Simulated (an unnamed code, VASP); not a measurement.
# Cross-check of SnO2 between VASP and the unnamed code

One calculation is typed for both programs; each brings its own data sets. How far apart do they land? The structure shown is the end of the unnamed-code relaxation below.

Method: plane waves, with VASP 6.6.1 beside it; PBEsol, in the unnamed code.

**1. The starting structure**

Symmetry: P4_2/mnm, No. 136, tetragonal system. Conventional cell: a = 4.786 Å, b = 4.786 Å, c = 3.179 Å, α = 90.00°, β = 90.00°, γ = 90.00°. Nearest to Sn lie 6 O at 2.06 to 2.07 Å. O has 3 Sn at 2.06 to 2.07 Å nearest. Farther neighbours and most contacts between anions are not listed.

Structure file:

```cif
data_structure
_symmetry_space_group_name_H-M 'P 1'
_symmetry_Int_Tables_number 1
_cell_length_a 4.7865
_cell_length_b 4.7865
_cell_length_c 3.1793
_cell_angle_alpha 90.000
_cell_angle_beta 90.000
_cell_angle_gamma 90.000
_cell_volume 72.84
loop_
_atom_site_label
_atom_site_type_symbol
_atom_site_fract_x
_atom_site_fract_y
_atom_site_fract_z
_atom_site_occupancy
Sn1 Sn 0.00000 0.00000 0.00000 1
Sn2 Sn 0.50000 0.50000 0.50000 1
O3 O 0.30596 0.30596 0.00000 1
O4 O 0.19404 0.80596 0.50000 1
O5 O 0.69404 0.69404 0.00000 1
O6 O 0.80596 0.19404 0.50000 1
```

**2. The unnamed code: relaxation, PBEsol**

The unnamed code runs on its PAW soft_1 files.

This run makes the geometry at which the two programs are then compared.

input.yaml

```yaml
crystal:
  lattice:
    - [4.7805184925, 0.0, 0.0]
    - [0.0, 4.7805184925, 0.0]
    - [0.0, 0.0, 3.17925432]
  atoms:
    - { symbol: Sn, position: [0.0, 0.0, 0.0] }
    - { symbol: Sn, position: [0.5, 0.5, 0.5] }
    - { symbol: O, position: [0.3062986, 0.3062986, 0.0] }
    - { symbol: O, position: [0.1937014, 0.8062986, 0.5] }
    - { symbol: O, position: [0.6937014, 0.6937014, 0.0] }
    - { symbol: O, position: [0.8062986, 0.1937014, 0.5] }
kpoints:
  mp_grid: { grid: [6, 6, 9] }
scf:
  occupations: { method: fermi_dirac, width: 0.02 }
hamiltonian:
  xc: pbesol
  pseudopotentials: { kind: paw, paw: { folder: soft_1 }, xc_functional: pbe }
basis:
  ecutwfc: 600
output:
  forces: true
  stress: true
  write_density: true
  write_potential: true
  elf: true
  volumetric_format: npy
relax:
  f_tol: 0.005
  max_steps: 70
  cell: { stress_tol: 0.02, p_target: 0, fix: [c, alpha, beta, gamma] }
```

On the command line:

```bash
$ dft run input.yaml --threads 4 --pin off --max-ram 10240MiB --backend cpu --events-out ev --progress --plain --runs-dir out
```

Numbers of over 12 decimals in the logs are rounded to 6 here.

Output:

```text
Engine: dft, aarch64-unknown-linux-gnu
Pseudopotentials: kind: paw
Pseudopotential: Sn, paw, valence charge 14, recommended cutoff 420 eV (normal), soft_1/Sn.paw
Pseudopotential: O, paw, valence charge 6, recommended cutoff 420 eV (normal), soft_1/O.paw
Functional definition: PBEsol
  exchange = pbesol_x
  correlation = pbesol_c
Crystal: 6 atoms, lattice volume = 72.657 Å³
Basis set: ecut = 600 eV, 2441 PW (Γ), exchange–correlation on 80×80×54 points (8 copies of the dense FFT grid, shifted against one another)
Bands: 32, of which v1, the nominal top of the filled ones, is band 26 counted from 1 (25 counted from 0)
Symmetry: 16 space group operations
Space group: P42/mnm (ITA 136), of the structure as read, at distance tolerance 4.2e-5 Å
k-points: 50 of 324
Non-local potential: Sn, projectors of the file, l = 0: 2, l = 1: 2, l = 2: 2, l = 3: 1
Non-local potential: O, projectors of the file, l = 0: 2, l = 1: 2, l = 2: 1
PAW form: soft (Blöchl's): semilocal exchange-correlation on the pseudo side does not see the compensation charge
PAW frozen core: Sn, regenerated for the run's functional, and the local potential with it (the file was generated under x = pbe(κ = 0.804, μ = 0.219515), c = pbe(β = 0.066725))
PAW frozen core: O, regenerated for the run's functional, and the local potential with it (the file was generated under x = pbe(κ = 0.804, μ = 0.219515), c = pbe(β = 0.066725))
PAW one-centre angular grid: Sn, 590 points (default); XC on 64 Gauss nodes
PAW one-centre angular grid: O, 110 points (default); XC on 64 Gauss nodes
Initial density: superposition of atomic densities (chi_scale 0.1, normalization cell, long waves kept (reshape's long-wave potential 0.00 eV rms))
Initial wavefunctions: pseudopotential atomic-orbital guess
Functional: x = pbesol(κ = 0.804, μ = 0.123457), c = pbesol(β = 0.046)
SCF iter   1: F=—  HF=-14143.817063 eV  |F-HF|=—  |Δ(HF+E_count)|=         —  Δρ=6.98e-2  dr2=2.61e0  ethr=3.10e-3  ⟨swp⟩=6.2  Hψ=7318  notcnv=0
preconditioner: auto → Resta (q_TF=auto, 2.580 Å⁻¹)  ε∞=3.5  [insulator: Δε(μ)=1.396 eV  Ē_g=19.918 eV  σ=0.020 eV  W_gap=1.00  n_scr=18 (ndim 8)  ℏωp=31.4 eV  f_vac=0.000  D(μ)=0.00/eV (n_scr^D=0)  ε∞_Penn≈3.5]
SCF iter   2: F=—  HF=-14143.361278 eV  |F-HF|=—  |Δ(HF+E_count)|=   4.56e-1  Δρ=3.56e-2  dr2=6.75e-1  ethr=3.10e-3  ⟨swp⟩=3.0  Hψ=3511  notcnv=0  defer=88
SCF iter   3: F=—  HF=-14143.241279 eV  |F-HF|=—  |Δ(HF+E_count)|=   1.20e-1  Δρ=5.23e-3  dr2=1.69e-2  ethr=1.30e-3  ⟨swp⟩=2.8  Hψ=2830  notcnv=0  defer=88
SCF iter   4: F=—  HF=-14143.244035 eV  |F-HF|=—  |Δ(HF+E_count)|=   2.76e-3  Δρ=9.85e-4  dr2=4.80e-4  ethr=3.25e-5  ⟨swp⟩=3.0  Hψ=3025  notcnv=0  defer=88
SCF iter   5: F=—  HF=-14143.244610 eV  |F-HF|=—  |Δ(HF+E_count)|=   5.75e-4  Δρ=1.45e-4  dr2=2.24e-5  ethr=9.23e-7  ⟨swp⟩=2.3  Hψ=2532  notcnv=0  defer=88
SCF iter   6: F=—  HF=-14143.244621 eV  |F-HF|=—  |Δ(HF+E_count)|=   1.10e-5  Δρ=5.17e-5  dr2=1.71e-6  ethr=4.31e-8  ⟨swp⟩=2.0  Hψ=2717  notcnv=0  defer=88
SCF iter   7: F=-14143.244621 eV  HF=-14143.244621 eV  |F-HF|=1.76e-9  |Δ(HF+E_count)|=   6.40e-8  Δρ=1.14e-5  dr2=9.71e-8  ethr=1.92e-10  ⟨swp⟩=8.1  Hψ=11834  notcnv=0
SCF 1 converged in 7 iterations: F = -14143.244621 eV  dr2 = 9.71e-8
  greatest PAW one-centre occupation: 0.997 electrons in one spin orbital (limit 2), on the Sn atom at site 1 (counted from 0), in its partial waves of l = 2
relax step   1: F+E_penalty+E_count = -14143.24462129 eV  Δ(F+E_penalty+E_count) = +0.000e0 eV  max|allowed force component| = 4.076e-2 eV/Å  Δτ_max = 0.0000 Å  P = +1.546 GPa  Ω = 72.657 Å³  fix = [c, alpha, beta, gamma]  reactions: c +3.586 GPa  (7 SCF iters, dr2 threshold 1.00e-7 eV, accepted)
[...]
relax step   2: F+E_penalty+E_count = -14143.24515106 eV  Δ(F+E_penalty+E_count) = -5.298e-4 eV  max|allowed force component| = 5.283e-4 eV/Å  Δτ_max = 0.0023 Å  P = +0.953 GPa  Ω = 72.859 Å³  energy of the carried Pulay correction = -2.159e-5 eV  fix = [c, alpha, beta, gamma]  reactions: c +3.012 GPa  (4 SCF iters, dr2 threshold 6.00e-7 eV, accepted)
[...]
relax step   3: F+E_penalty+E_count = -14143.24515948 eV  Δ(F+E_penalty+E_count) = -8.423e-6 eV  max|allowed force component| = 1.555e-3 eV/Å  Δτ_max = 0.0000 Å  P = +1.008 GPa  Ω = 72.838 Å³  energy of the carried Pulay correction = -1.928e-5 eV  fix = [c, alpha, beta, gamma]  reactions: c +3.059 GPa  (4 SCF iters, dr2 threshold 1.46e-8 eV, accepted)
[...]
relax step   4: F+E_penalty+E_count = -14143.24518006 eV  Δ(F+E_penalty+E_count) = -2.059e-5 eV  max|allowed force component| = 1.546e-3 eV/Å  Δτ_max = 0.0000 Å  P = +1.009 GPa  Ω = 72.838 Å³  fix = [c, alpha, beta, gamma]  reactions: c +3.060 GPa  stress off target by 1.70e-2 GPa on what of the cell is left free  SCF on the basis re-selected at this cell (its energy is not comparable with the rows above)  (5 SCF iters)
basis re-selected at this cell: Δ(F+E_penalty+E_count) = -2.059e-5 eV, ΔP = +0.000 GPa vs the last step (what re-selecting the basis moved, of the pressure what is left beyond the Pulay correction that the steps carried, after the strain that the cell walked since its last selection, with what the two solves' SCF thresholds leave and, on support functions, any second-order correction that the steps lacked; it is no m [...]
SCF converged after 5 iterations
Free energy (F): -14143.245180 eV
Harris-Foulkes:  -14143.245180 eV  (|F-HF|=3.64e-11)
Internal energy: -14143.245180 eV  (E = F + TS)
E sigma→0 (E₀):  -14143.245180 eV
Fermi energy:    9.659670 eV
--- Per-component energies (eV) ---
  E_band       = -132.654510
  E_kinetic    = 1015.382114
  E_local      = -3204.776487  (includes V_loc(G=0)·N_el)
  E_nonlocal   = 506.449777
  E_hartree    = 1452.773121
  E_xc         = -530.194791
  E_vxc        = -521.960280  (∫ρ·V_xc dr)
  E_paw        = -9229.562485  (= ΣΔE_a)
  E_vpaw       = -833.296829  (= ΣTr[D̂ρ^β])
  E_aug_tail   = 0.000862  (compensation charges beyond the density's cutoff)
  E_ewald      = -4154.028122
  E_core_change = 0.710831  (= ΣΔE_core)
  E_smearing   = -0.000000  (= −TS)
  E_closure    = 0.000000  (closes the sum)
  Σ components = -14143.245180   (vs F -14143.245180, Δ=0.00e0)
--- Forces (eV/Å), atoms counted from 1 ---
  atom   1  Sn     0.00000000    -0.00000000     0.00000000
  atom   2  Sn    -0.00000000    -0.00000000     0.00000000
  atom   3  O     -0.00154630    -0.00154630     0.00000000
  atom   4  O      0.00154630    -0.00154630     0.00000000
  atom   5  O      0.00154630     0.00154630     0.00000000
  atom   6  O     -0.00154630     0.00154630     0.00000000
  max |Σ_I F_I| component: 3.04e-18 eV/Å
--- Stress (GPa, compression-positive) ---
       -0.017040       0.000000       0.000000
        0.000000      -0.017040       0.000000
        0.000000       0.000000       3.059637
  P = ⅓ Tr σ = 1.0085 GPa (10.085 kbar)
--- Band table (eV; the first three rows and the last of 50) ---
  k-point 0: bands = [... 22 lower, 7.9342, 8.3700, 8.3700, 9.1626, 10.1564, 15.1884, 15.3260, 15.3260, ... 2 higher]
  k-point 1: bands = [... 22 lower, 7.4538, 8.4069, 8.4069, 9.0616, 10.9772, 15.4378, 15.8536, 15.8536, ... 2 higher]
  k-point 2: bands = [... 22 lower, 6.6969, 8.3454, 8.3454, 8.7707, 12.3947, 15.8538, 17.0705, 17.0705, ... 2 higher]
  k-point 49: bands = [... 22 lower, 8.2114, 8.2114, 8.3185, 8.3185, 13.7595, 13.7595, 17.8369, 17.8369, ... 2 higher]
--- Relaxed structure (3 steps of the walk, 3 accepted, 1 SCFs on fresh bases) ---
  F+E_penalty+E_count = -14143.24518006 eV   max|allowed force component| = 1.546e-3 eV/Å   (the final SCF, on the basis selected at the relaxed cell)
  cell:  # Å, volume = 72.8376 Å³
    - [4.786470, 0, 0.0]
    - [0, 4.786470, 0.0]
    - [0.0, 0.0, 3.17925432]
  atoms:
    - { symbol: Sn, position: [0, 0, 0.0] }
    - { symbol: Sn, position: [0.5, 0.5, 0.5] }
    - { symbol: O, position: [0.305964, 0.305964, 0.0] }
    - { symbol: O, position: [0.194036, 0.805964, 0.5] }
    - { symbol: O, position: [0.694036, 0.694036, 0.0] }
    - { symbol: O, position: [0.805964, 0.194036, 0.5] }
```

Together with a second run for the bands (not shown), it took 12 s on 4 threads of Arm Neoverse V2, shared host.

**3. VASP: single point, PBEsol, pair 1**

The same cell, functional, mesh and smearing now go to VASP, with its own data sets.

Lines of VASP's logs that name or quote its potential files are left out.

INCAR

```
SYSTEM = SnO2
PREC = Accurate
ENCUT = 600
EDIFF = 1E-06
NELM = 120
ISMEAR = -1
SIGMA = 0.02
LREAL = .FALSE.
ALGO = Normal
GGA = PS
NBANDS = 32
LORBIT = 11
LWAVE = .FALSE.
LCHARG = .FALSE.
ISIF = 2
LASPH = .TRUE.
GGA_COMPAT = .FALSE.
EFERMI = MIDGAP
KPAR = 2
```

POSCAR

```
SnO2
1.0
    4.7864697424      0.0000000000      0.0000000000
    0.0000000000      4.7864697424      0.0000000000
    0.0000000000      0.0000000000      3.1792543200
Sn O
2 4
Direct
    0.0000000000      0.0000000000      0.0000000000
    0.5000000000      0.5000000000      0.5000000000
    0.3059643317      0.3059643317      0.0000000000
    0.1940356683      0.8059643317      0.5000000000
    0.6940356683      0.6940356683      0.0000000000
    0.8059643317      0.1940356683      0.5000000000
```

KPOINTS

```
Automatic mesh
0
Gamma
6 6 9
0 0 0
```

The projector-augmented-wave data sets are Sn_d and O (PBE family, release 64).

On the command line:

```bash
$ mpirun -np 2 vasp_std
```

Output:

```text
[banner, memory and clock lines left out]
running    2 mpi-ranks, on    1 nodes
 distrk:  each k-point on    1 cores,    2 groups
 distr:  one band on    1 cores,    1 groups

 POSCAR found type information on POSCAR SnO
 POSCAR found :  2 types and       6 ions
|                                                                             |
|               ----> ADVICE to this user running VASP <----                  |
|                                                                             |
|     You enforced a specific xc type in the INCAR file but a different       |
|     [... a line on the potential file left out ...]
|     I HOPE YOU KNOW WHAT YOU ARE DOING!                                     |
|                                                                             |

 LDA part: xc-table for (Slater+PW92), standard interpolation
 POSCAR, INCAR and KPOINTS ok, starting setup
 FFT: planning ... GRIDC
 FFT: planning ... GRID_SOFT
 FFT: planning ... GRID
 WAVECAR not read
 entering main loop
       N       E                     dE             d eps       ncg     rms          rms(c)
DAV:   1     0.672466725009E+03    0.67247E+03   -0.28293E+04  3496   0.275E+03
DAV:   2     0.622785339593E+02   -0.61019E+03   -0.58543E+03  3480   0.716E+02
DAV:   3    -0.395743188584E+02   -0.10185E+03   -0.10006E+03  3632   0.231E+02
DAV:   4    -0.449681482899E+02   -0.53938E+01   -0.53641E+01  3904   0.579E+01
DAV:   5    -0.451229462512E+02   -0.15480E+00   -0.15475E+00  3936   0.102E+01    0.149E+01
DAV:   6    -0.396616622691E+02    0.54613E+01   -0.19581E+01  5232   0.671E+01    0.590E+00
DAV:   7    -0.397242029598E+02   -0.62541E-01   -0.18441E+00  3640   0.785E+00    0.319E+00
DAV:   8    -0.396815840745E+02    0.42619E-01   -0.24509E-01  4736   0.462E+00    0.703E-01
DAV:   9    -0.396687835604E+02    0.12801E-01   -0.57226E-02  5080   0.359E+00    0.125E-01
DAV:  10    -0.396692299174E+02   -0.44636E-03   -0.42223E-03  4576   0.588E-01    0.406E-02
DAV:  11    -0.396692798329E+02   -0.49916E-04   -0.17545E-04  5008   0.132E-01    0.184E-02
DAV:  12    -0.396692823237E+02   -0.24908E-05   -0.14569E-05  3960   0.261E-02    0.132E-02
DAV:  13    -0.396692792575E+02    0.30662E-05   -0.12267E-05  4112   0.500E-02    0.229E-03
DAV:  14    -0.396692794015E+02   -0.14394E-06   -0.72523E-07  2368   0.878E-03
   1 F= -.39669279E+02 E0= -.39669279E+02  d E =-.118385E-12
```

OUTCAR, selected parts (step 3):

```text
ion  position               nearest neighbor table
   1  0.000  0.000  0.000-   4 2.06   6 2.06   4 2.06   6 2.06   5 2.07   3 2.07   2 3.74   2 3.74
                             2 3.74   2 3.74   2 3.74   2 3.74   2 3.74   2 3.74
   2  0.500  0.500  0.500-   3 2.06   5 2.06   3 2.06   5 2.06   4 2.07   6 2.07   1 3.74   1 3.74
                             1 3.74   1 3.74   1 3.74   1 3.74   1 3.74   1 3.74
   3  0.306  0.306  0.000-   2 2.06   2 2.06   1 2.07
   4  0.194  0.806  0.500-   1 2.06   1 2.06   2 2.07
   5  0.694  0.694  0.000-   2 2.06   2 2.06   1 2.07
   6  0.806  0.194  0.500-   1 2.06   1 2.06   2 2.07

  LATTYP: Found a simple tetragonal cell.
 ALAT       =     4.7864697424
 C/A-ratio  =     0.6642169472

 Subroutine GETGRP returns: Found 16 space group operations
 (whereof  8 operations were pure point group operations)

The static configuration has the point symmetry D_2h.
 The point group associated with its full space group is D_4h.

 Found     50 irreducible k-points:

   k-points           NKPTS =     50   k-points in BZ     NKDIM =     50   number of bands    NBANDS=     32

   dimension x,y,z NGX =    40 NGY =   40 NGZ =   28
   dimension x,y,z NGXF=    80 NGYF=   80 NGZF=   56

   ENCUT  =  600.0 eV  44.10 Ry    6.64 a.u.   9.56  9.56  6.35*2*pi/ulx,y,z

   NELECT =      52.0000    total number of electrons

 k-points in reciprocal lattice and weights: Automatic mesh
   0.00000000  0.00000000  0.00000000       0.003
   0.16666667  0.00000000  0.00000000       0.012
   0.33333333  0.00000000  0.00000000       0.012
   0.50000000  0.00000000  0.00000000       0.006
   0.16666667  0.16666667  0.00000000       0.012
   0.33333333  0.16666667  0.00000000       0.025
   0.50000000  0.16666667  0.00000000       0.012
   0.33333333  0.33333333  0.00000000       0.012
   0.50000000  0.33333333  0.00000000       0.012
[...]
0.50000000  0.33333333  0.44444444       0.025
   0.50000000  0.50000000  0.44444444       0.006

 average (electrostatic) potential at core
       1 -99.3838       2 -99.3838       3 -68.0497       4 -68.0497       5 -68.0497
       6 -68.0497

 E-fermi :   6.2997

 k-point     1 :       0.0000    0.0000    0.0000
  band No.  band energies     occupation
    ...
     22       4.5669      2.00000
     23       4.5669      2.00000
     24       5.0046      2.00000
     25       5.0046      2.00000
     26       5.8053      2.00000
     27       6.7940      0.00000
     28      11.8169      0.00000
     29      11.9474      0.00000
     30      11.9474      0.00000
     31      15.8998      0.00000
    ...

 k-point     2 :       0.1667    0.0000    0.0000
  band No.  band energies     occupation
    ...
     22       4.4473      2.00000
     23       4.5737      2.00000
     24       4.5894      2.00000
     25       5.0234      2.00000
     26       5.6642      2.00000
     27       7.4958      0.00000
     28      11.5269      0.00000
     29      12.0682      0.00000
     30      12.2354      0.00000
     31      16.1502      0.00000
    ...

 k-point     3 :       0.3333    0.0000    0.0000
  band No.  band energies     occupation
    ...
     22       4.1201      2.00000
     23       4.5909      2.00000
     24       4.6122      2.00000
     25       5.0728      2.00000
     26       5.3572      2.00000
     27       8.7424      0.00000
     28      10.9456      0.00000
     29      12.4186      0.00000
     30      12.6086      0.00000
     31      16.4059      0.00000
    ...

  Total        0.2088608      0.2088608      1.7802232      0.0000000      0.0000000      0.0000000
  in kB        4.5942182      4.5942182     39.1587789      0.0000000      0.0000000      0.0000000
  external PRESSURE =      16.1157385 kB  Pullay stress =       0.0000000 kB

  energy-cutoff  :      600.00
  volume of cell :       72.84
      direct lattice vectors                 reciprocal lattice vectors
     4.786469742  0.000000000  0.000000000     0.208922244  0.000000000  0.000000000
     0.000000000  4.786469742  0.000000000     0.000000000  0.208922244  0.000000000
     0.000000000  0.000000000  3.179254320     0.000000000  0.000000000  0.314539165

 POSITION                                       TOTAL-FORCE (eV/Angst)
 -----------------------------------------------------------------------------------
      0.00000      0.00000      0.00000         0.000000     -0.000000      0.000000
      2.39323      2.39323      1.58963         0.000000     -0.000000      0.000000
      1.46449      1.46449      0.00000        -0.018500     -0.018500      0.000000
      0.92875      3.85772      1.58963         0.018500     -0.018500      0.000000
      3.32198      3.32198      0.00000         0.018500      0.018500      0.000000
      3.85772      0.92875      1.58963        -0.018500      0.018500      0.000000
 -----------------------------------------------------------------------------------
    total drift:                                0.000000     -0.000000     -0.000000

  FREE ENERGIE OF THE ION-ELECTRON SYSTEM (eV)
  ---------------------------------------------------
  free  energy   TOTEN  =       -39.6692794015 eV

  energy  without entropy=      -39.6692794015  energy(sigma->0) =      -39.66927940

 total charge
# of ion       s       p       d       tot
------------------------------------------
    1        0.884   1.094  10.376  12.354
    2        0.884   1.094  10.376  12.354
    3        1.552   3.487   0.000   5.039
    4        1.552   3.487   0.000   5.039
    5        1.552   3.487   0.000   5.039
    6        1.552   3.487   0.000   5.039
--------------------------------------------------
tot          7.977  16.136  20.751  44.865

[... 3 further parts left out ...]
```

The run ends at a pressure of 1.61 GPa, with forces up to 0.026 eV/Å.

**4. Side by side**

Known differences besides the potentials themselves: the unnamed code makes its cores anew for this functional, VASP keeps those of its PBE data sets; the unnamed code's pressure holds a Pulay correction, VASP's none. Total energies have different zeros and are not compared.

The two programs side by side:

```
              quantity  unnamed  VASP  difference
        pressure (GPa)    1.01   1.61       -0.60
gap on the k mesh (eV)   0.994  0.989      +0.005
```

The largest component of a force difference here is 17 meV/Å. A gap on the mesh is an upper bound, since the band edges may lie between its points.

**5. The unnamed code: relaxation, PBEsol**

This run makes the geometry at which the two programs are then compared. The cell compared in this pair holds 73.21 Å³, against 72.84 Å³ for the pair before.

The structure compared here is the end of the unnamed-code relaxation.

Changes to input.yaml since step 2:

```diff
@@ -2,5 +2,5 @@
   lattice:
-    - [4.7805184925, 0.0, 0.0]
-    - [0.0, 4.7805184925, 0.0]
-    - [0.0, 0.0, 3.17925432]
+    - [4.7566755075, 0.0, 0.0]
+    - [0.0, 4.7566755075, 0.0]
+    - [0.0, 0.0, 3.24348168]
   atoms:
@@ -24,6 +24,2 @@
   stress: true
-  write_density: true
-  write_potential: true
-  elf: true
-  volumetric_format: npy
 relax:
```

On the command line:

```bash
$ dft run input.yaml --threads 4 --pin off --max-ram 10240MiB --backend cpu --events-out ev --progress --plain --runs-dir out
```

Output:

```text
[...]
Crystal: 6 atoms, lattice volume = 73.387 Å³
Basis set: ecut = 600 eV, 2449 PW (Γ), exchange–correlation on 80×80×54 points (8 copies of the dense FFT grid, shifted against one another)
Bands: 32, of which v1, the nominal top of the filled ones, is band 26 counted from 1 (25 counted from 0)
Symmetry: 16 space group operations
[...]
k-points: 50 of 324
[...]
cell:  # Å, volume = 73.2147 Å³
    - [4.751092, 0, 0.0]
    - [0, 4.751092, 0.0]
    - [0.0, 0.0, 3.24348168]
  atoms:
    - { symbol: Sn, position: [0, 0, 0.0] }
    - { symbol: Sn, position: [0.5, 0.5, 0.5] }
    - { symbol: O, position: [0.306614, 0.306614, 0.0] }
    - { symbol: O, position: [0.193386, 0.806614, 0.5] }
    - { symbol: O, position: [0.693386, 0.693386, 0.0] }
    - { symbol: O, position: [0.806614, 0.193386, 0.5] }
[key lines of the parts left out:]
SCF converged after 5 iterations
Free energy (F): -14143.245453 eV
Fermi energy:    9.520151 eV
P = ⅓ Tr σ = -0.9589 GPa (-9.589 kbar)
```

Together with a second run for the bands (not shown), it took 12 s on 4 threads of Arm Neoverse V2, shared host.

(Continued in part 2 of 2.)

[Lines on the potential files, build, host, timing and source positions are cut from VASP's logs without a mark.]

[Logs are printed without paths, hosts, clocks, repeated set-up lines and the standing remarks that a program may print on its own settings, such as how far it seeks lower states.]

[Hosts, paths, dates, database ids (printed as entryN), source tags and the programs' standing remarks are cut or masked in the printed files.]

[VASP runs that did not converge can be left out without a line of their own.]
